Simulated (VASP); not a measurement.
# NbRh (P4/mmm) in VASP: single point with r2SCAN

Aim: the single point of NbRh with r2SCAN.

Program: VASP 6.6.1. These are calculated values, not measurements. Logs are shortened: lines on timing, memory, paths and dates and some standing lists are left out, and cuts for length are marked.

### 1 The cell of the first run

Symmetry: P4/mmm, No. 123, tetragonal system. Conventional cell: a = 2.882 Å, b = 2.882 Å, c = 3.862 Å, α = 90.00°, β = 90.00°, γ = 90.00°. Within 3.7 Å of Rh (site symmetry 4/mmm) lie 8 Nb at 2.81 Å and 4 Rh at 2.88 Å. Within 3.7 Å of Nb (site symmetry 4/mmm) lie 8 Rh at 2.81 Å and 4 Nb at 2.88 Å.

### 2 Single point, r2SCAN

File POSCAR:

```
NbRh
1.0
    2.8818326300      0.0000000000      0.0000000000
    0.0000000000      2.8818326300      0.0000000000
    0.0000000000      0.0000000000      3.8623858200
Rh Nb
1 1
Direct
    0.5000000000      0.5000000000      0.5000000000
    0.0000000000      0.0000000000      0.0000000000
```

File INCAR.step1:

```
SYSTEM = NbRh
PREC = Accurate ; ENCUT = 520
ISMEAR = -1 ; SIGMA = 0.0255
LREAL = .False. ; LASPH = .True.
NELM = 100 ; NBANDS = 21
GGA = PE ; ALGO = Normal
EDIFF = 1E-4 ; LWAVE = .True.
LCHARG = .False.
```

File INCAR.step2:

```
SYSTEM = NbRh
PREC = Accurate ; ENCUT = 520
EDIFF = 1E-7 ; ISMEAR = -1
SIGMA = 0.0255 ; LREAL = .False.
LASPH = .True. ; NELM = 100
ALGO = Normal ; ISIF = 2
LWAVE = .False. ; LCHARG = .True.
METAGGA = R2SCAN ; LMIXTAU = .True.
LELF = .True. ; LVHAR = .True.
NBANDS = 21 ; ISTART = 1
```

File KPOINTS:

```
regular mesh
0
Gamma
  12 12 9
  0 0 0
```

Potentials or basis: VASP PAW PBE potentials, release 64 (Rh_pv, Nb_sv).

On the command line:

```console
$ cat potpaw_PBE.64/Rh_pv/POTCAR potpaw_PBE.64/Nb_sv/POTCAR > POTCAR
$ cp INCAR.step1 INCAR
$ mpirun -np 1 vasp_std > vasp.out
$ cp INCAR.step2 INCAR
$ mpirun -np 1 vasp_std > vasp.out
```

OUTCAR:

```text
SYSTEM = NbRh
   PREC = Accurate
   ENCUT = 520
   EDIFF = 1E-7
   ISMEAR = -1
   LREAL = .False.
   LASPH = .True.
   NELM = 100
   ISIF = 2
   METAGGA = R2SCAN
   ISTART = 1

 ion  position               nearest neighbor table
   1  0.500  0.500  0.500-   2 2.81   2 2.81   2 2.81   2 2.81   2 2.81   2 2.81   2 2.81   2 2.81

   2  0.000  0.000  0.000-   1 2.81   1 2.81   1 2.81   1 2.81   1 2.81   1 2.81   1 2.81   1 2.81

  LATTYP: Found a simple tetragonal cell.
 ALAT       =     2.8818326300
 C/A-ratio  =     1.3402533443

  Lattice vectors:

 A1 = (   2.8818326300,   0.0000000000,   0.0000000000)
 A2 = (   0.0000000000,   2.8818326300,   0.0000000000)
 A3 = (   0.0000000000,   0.0000000000,   3.8623858200)

Analysis of symmetry for initial positions (statically):
=====================================================================
 Subroutine PRICEL returns:
 Original cell was already a primitive cell.

 Routine SETGRP: Setting up the symmetry group for a
 simple tetragonal supercell.

 Subroutine GETGRP returns: Found 16 space group operations
 (whereof 16 operations were pure point group operations)
 out of a pool of 16 trial point group operations.

The static configuration has the point symmetry D_4h.

Analysis of symmetry for dynamics (positions and initial velocities):
=====================================================================
 Subroutine PRICEL returns:
 Original cell was already a primitive cell.

 Routine SETGRP: Setting up the symmetry group for a
 simple tetragonal supercell.

 Subroutine GETGRP returns: Found 16 space group operations
 (whereof 16 operations were pure point group operations)
 out of a pool of 16 trial point group operations.

The dynamic configuration has the point symmetry D_4h.

 Subroutine INISYM returns: Found 16 space group operations
 (whereof 16 operations are pure point group operations),
 and found     1 'primitive' translations

----------------------------------------------------------------------------------------

                                     Primitive cell

  volume of cell :      32.0770

  direct lattice vectors                    reciprocal lattice vectors
     2.881832630  0.000000000  0.000000000     0.347001415  0.000000000  0.000000000
     0.000000000  2.881832630  0.000000000     0.000000000  0.347001415  0.000000000
     0.000000000  0.000000000  3.862385820     0.000000000  0.000000000  0.258907330

  length of vectors
     2.881832630  2.881832630  3.862385820     0.347001415  0.347001415  0.258907330

  position of ions in fractional coordinates (direct lattice)
     0.500000000  0.500000000  0.500000000
     0.000000000  0.000000000  0.000000000

  ion indices of the primitive-cell ions
   primitive index   ion index
                 1           1
                 2           2

----------------------------------------------------------------------------------------

 KPOINTS: regular mesh

Automatic generation of k-mesh.
 Grid dimensions read from file:
 generate k-points for:   12   12    9

 Generating k-lattice:

  Cartesian coordinates                     Fractional coordinates (reciprocal lattice)
     0.028916785  0.000000000  0.000000000     0.083333333  0.000000000  0.000000000
     0.000000000  0.028916785  0.000000000     0.000000000  0.083333333  0.000000000
     0.000000000  0.000000000  0.028767481     0.000000000  0.000000000  0.111111111

  Length of vectors
     0.028916785  0.028916785  0.028767481

  Shift w.r.t. Gamma in fractional coordinates (k-lattice)
     0.000000000  0.000000000  0.000000000

 Subroutine IBZKPT returns following result:
 ===========================================

 Found    140 irreducible k-points:

 Following reciprocal coordinates:
            Coordinates               Weight
  0.000000  0.000000  0.000000      1.000000
  0.083333  0.000000  0.000000      4.000000
  0.166667  0.000000  0.000000      4.000000
  0.250000  0.000000  0.000000      4.000000
  0.333333  0.000000  0.000000      4.000000
  0.416667  0.000000  0.000000      4.000000
[... 16 lines left out ...]
  0.333333  0.333333  0.000000      4.000000
  0.416667  0.333333  0.000000      8.000000
 [... further k-points ...]
   k-points           NKPTS =    140   k-points in BZ     NKDIM =    140   number of bands    NBANDS=     21
   number of dos      NEDOS =    301   number of ions     NIONS =      2
   total plane-waves  NPLWV =  17280
   dimension x,y,z NGX =    24 NGY =   24 NGZ =   30
   dimension x,y,z NGXF=    48 NGYF=   48 NGZF=   60
   ions per type =               1   1
   NGX,Y,Z   is equivalent  to a cutoff of  13.85, 13.85, 12.91 a.u.
   NGXF,Y,Z  is equivalent  to a cutoff of  27.69, 27.69, 25.83 a.u.
 SYSTEM =  NbRh
   PREC   = accura    normal or accurate (medium, high low for compatibility)
   ISTART =      1    job   : 0-new  1-cont  2-samecut
   ICHARG =      0    charge: 1-file 2-atom 10-const
   ISPIN  =      1    spin polarized calculation?
   LNONCOLLINEAR =      F non collinear calculations
   LSORBIT =      F    spin-orbit coupling
   LASPH  =      T    aspherical Exc in radial PAW
   ENCUT  =  520.0 eV  38.22 Ry    6.18 a.u.   5.36  5.36  7.18*2*pi/ulx,y,z
   NELM   =    100;   NELMIN=  2; NELMDL=  0     # of ELM steps
   EDIFF  = 0.1E-06   stopping-criterion for ELM
   LREAL  =      F    real-space projection
   EDIFFG = 0.1E-05   stopping-criterion for IOM
   NSW    =      0    number of steps for IOM
   IBRION =     -1    ionic relax: 0-MD 1-quasi-New 2-CG
   NFREE  =      0    steps in history (QN), initial steepest desc. (CG)
   ISIF   =      2    stress and relaxation
   ISYM   =      2    0-nonsym 1-usesym 2-fastsym
   POTIM  = 0.5000    time-step for ionic-motion
   TEBEG  =    0.0;   TEEND  =   0.0 temperature during run
   PSTRESS=    0.0 pullay stress
   NELECT =      28.0000    total number of electrons
   NUPDOWN=      -1.0000    fix difference up-down
   EMIN   =  10.00;   EMAX   =-10.00  energy-range for DOS
   EFERMI =   0.00;   METHOD = LEGACY
   ISMEAR =    -1;   SIGMA  =   0.03  broadening in eV -4-tet -1-fermi 0-gaus
   EFERMI_NEDOS =   21; number of points for ismear=-14 and -15
   IALGO  =     38    algorithm
   IMIX   =      4    mixing-type and parameters
     AMIX     =   0.40;   BMIX     =  1.00
     AMIX_MAG =   1.60;   BMIX_MAG =  1.00
  volume/ion in A,a.u.               =      16.04       108.23
  Fermi-wavevector in a.u.,A,eV,Ry     =   1.564575  2.956618 33.305643  2.447896
  Thomas-Fermi vector in A             =   2.667179
   LORBIT       =      0    0 simple, 1 ext, 2 COOP (PROOUT), +10 PAW based schemes
   METAGGA = R2SCAN    functional components
   LHFCALC =     F    Hartree Fock is set to
   AEXX    =    0.0000 exact exchange contribution
   IVDW    =     0    specifies the selected vdW correction
   LEPSILON=     F    determine dielectric tensor
   LRPA    =     F    only Hartree local field effects (RPA)
 non-spin polarized calculation
  energy-cutoff  :      520.00
  volume of cell :       32.08
 maximum number of plane-waves:       882
 NGX is ok and might be reduce to    24
   NGX = 11   NGY = 11   NGZ = 15

 number of electron      28.0000007 magnetization

 Free energy of the ion-electron system (eV)
  ---------------------------------------------------
  ext. energy  EPLUGINS =         0.00000000
  ---------------------------------------------------
  free energy    TOTEN  =       -49.88084293 eV

  energy without entropy =      -49.87759608  energy(sigma->0) =      -49.87921951

 E-fermi :  11.4429     XC(G=0): -14.2720

 val. band max:       11.4210445783   @ k =   0.4167   0.0833   0.3333
 cond. band min:      11.4802721830   @ k =   0.3333   0.1667   0.1111
 fundamental gap:      0.0592276047
 Fermi energy:        11.4429197408

 k-point     1 :       0.0000    0.0000    0.0000
  band No.  band energies     occupation
      1     -45.4204      2.00000
      2     -36.4448      2.00000
      3     -36.2482      2.00000
      4     -36.2482      2.00000
      5     -20.7599      2.00000
      6     -20.2521      2.00000
[... 13 lines left out ...]
     20      23.7297      0.00000
     21      23.7297      0.00000

 k-point     2 :       0.0833    0.0000    0.0000
  band No.  band energies     occupation
      1     -45.4136      2.00000
      2     -36.4430      2.00000
      3     -36.2622      2.00000
      4     -36.2470      2.00000
      5     -20.7549      2.00000
      6     -20.3184      2.00000
[... 13 lines left out ...]
     20      23.0231      0.00000
     21      24.2086      0.00000

 k-point     3 :       0.1667    0.0000    0.0000
  band No.  band energies     occupation
      1     -45.3951      2.00000
      2     -36.4380      2.00000
      3     -36.3002      2.00000
      4     -36.2435      2.00000
      5     -20.7414      2.00000
      6     -20.4968      2.00000
[... 13 lines left out ...]
     20      21.5251      0.00000
     21      25.4551      0.00000

 k-point     4 :       0.2500    0.0000    0.0000
  band No.  band energies     occupation
      1     -45.3696      2.00000
      2     -36.4312      2.00000
      3     -36.3518      2.00000
      4     -36.2387      2.00000
      5     -20.7340      2.00000
      6     -20.7229      2.00000
[... 13 lines left out ...]
     20      21.0354      0.00000
     21      25.2023      0.00000

 k-point     5 :       0.3333    0.0000    0.0000
  band No.  band energies     occupation
      1     -45.3439      2.00000
      2     -36.4245      2.00000
      3     -36.4030      2.00000
      4     -36.2339      2.00000
      5     -20.9646      2.00000
      6     -20.7043      2.00000
[... 13 lines left out ...]
     20      22.9523      0.00000
     21      24.5807      0.00000

 k-point     6 :       0.4167    0.0000    0.0000
  band No.  band energies     occupation
      1     -45.3251      2.00000
      2     -36.4403      2.00000
      3     -36.4195      2.00000
      4     -36.2304      2.00000
      5     -21.1293      2.00000
      6     -20.6907      2.00000
[... 13 lines left out ...]
     20      24.0834      0.00000
     21      24.8368      0.00000

 k-point     7 :       0.5000    0.0000    0.0000
  band No.  band energies     occupation
      1     -45.3182      2.00000
      2     -36.4539      2.00000
      3     -36.4177      2.00000
      4     -36.2292      2.00000
      5     -21.1888      2.00000
      6     -20.6857      2.00000
[... 13 lines left out ...]
     20      23.8804      0.00000
     21      26.1143      0.00000
[... 291 lines left out ...]
      1     -45.2923      2.00000
      2     -36.4128      2.00000
      3     -36.3950      2.00000
      4     -36.3390      2.00000
      5     -20.8998      2.00000
      6     -20.6526      2.00000
[... 13 lines left out ...]
     20      23.5594      0.00000
     21      23.5630      0.00000

 k-point    21 :       0.4167    0.2500    0.0000
  band No.  band energies     occupation
      1     -45.2732      2.00000
      2     -36.4327      2.00000
      3     -36.4082      2.00000
      4     -36.3359      2.00000
      5     -21.0578      2.00000
      6     -20.6353      2.00000
[... 13 lines left out ...]
     20      24.0735      0.00000
     21      24.6747      0.00000

 k-point    22 :       0.5000    0.2500    0.0000
  band No.  band energies     occupation
      1     -45.2662      2.00000
      2     -36.4464      2.00000
      3     -36.4066      2.00000
      4     -36.3348      2.00000
      5     -21.1150      2.00000
      6     -20.6290      2.00000
[... 13 lines left out ...]
     20      24.2946      0.00000
     21      25.4316      0.00000

 k-point    23 :       0.3333    0.3333    0.0000
  band No.  band energies     occupation
      1     -45.2663      2.00000
      2     -36.4069      2.00000
      3     -36.3917      2.00000
      4     -36.3905      2.00000
      5     -20.8793      2.00000
      6     -20.8521      2.00000
[... 13 lines left out ...]
     20      23.2522      0.00000
     21      23.8559      0.00000

 k-point    24 :       0.4167    0.3333    0.0000
  band No.  band energies     occupation
      1     -45.2471      2.00000
      2     -36.4289      2.00000
      3     -36.4026      2.00000
      4     -36.3882      2.00000
      5     -21.0218      2.00000
      6     -20.8410      2.00000
[... 13 lines left out ...]
     20      23.7131      0.00000
     21      24.1418      0.00000

 [... further k-points ...]
[... 5 lines left out ...]
  --------------------------------------------------------------------------------------
  -------------------------------------------------------------------------------------
  Total       -1.1749388     -1.1749388     -0.9200279      0.0000000     -0.0000000     -0.0000000
  in kB      -58.6857523    -58.6857523    -45.9534819      0.0000000     -0.0000000     -0.0000000
  external PRESSURE =     -54.4416622 kB  Pullay stress =       0.0000000 kB

 VOLUME and BASIS-vectors are now :
 -----------------------------------------------------------------------------
  energy-cutoff  :      520.00
  volume of cell :       32.08
      direct lattice vectors                 reciprocal lattice vectors
     2.881832630  0.000000000  0.000000000     0.347001415  0.000000000  0.000000000
     0.000000000  2.881832630  0.000000000     0.000000000  0.347001415  0.000000000
     0.000000000  0.000000000  3.862385820     0.000000000  0.000000000  0.258907330

 POSITION                                       TOTAL-FORCE (eV/Angst)
 -----------------------------------------------------------------------------------
      1.44092      1.44092      1.93119         0.000000      0.000000      0.000000
      0.00000      0.00000      0.00000         0.000000      0.000000      0.000000
 -----------------------------------------------------------------------------------
    total drift:                                0.000000      0.000000     -0.000000

  FREE ENERGIE OF THE ION-ELECTRON SYSTEM (eV)
  ---------------------------------------------------
  free  energy   TOTEN  =       -49.8808429293 eV

  energy  without entropy=      -49.8775960841  energy(sigma->0) =      -49.87921951
```

Wall time 6.1 min (1 thread of Intel Xeon 8259CL, shared host); peak memory 0.22 GiB.

Results:

```
Free energy            : -49.8808 eV
Pressure               : -5.4 GPa
Band gap on the k mesh : zero (band 14 reaches 14.70 eV, above the bottom of band 15 at 10.06 eV)
```

Levels at points of the mesh, in eV from the Fermi level:
| k point | band 10 | band 11 | band 12 | band 13 | band 14 | band 15 | band 16 | band 17 | band 18 | band 19 |
| --- | --- | --- | --- | --- | --- | --- | --- | --- | --- | --- |
| (0.00, 0.00, 0.00) | -5.00 | -2.31 | -2.31 | -0.97 | -0.81 | 1.19 | 4.04 | 4.04 | 4.38 | 4.40 |
| (0.50, 0.00, 0.00) | -3.22 | -3.08 | -1.91 | -1.60 | -1.39 | -1.38 | 1.36 | 2.48 | 2.80 | 7.03 |
| (0.50, 0.50, 0.00) | -4.94 | -4.94 | 0.51 | 1.36 | 3.26 | 3.26 | 3.56 | 3.56 | 3.80 | 5.79 |

Caveat: the PAW data sets were made with another functional, which shifts forces and pressure a little.
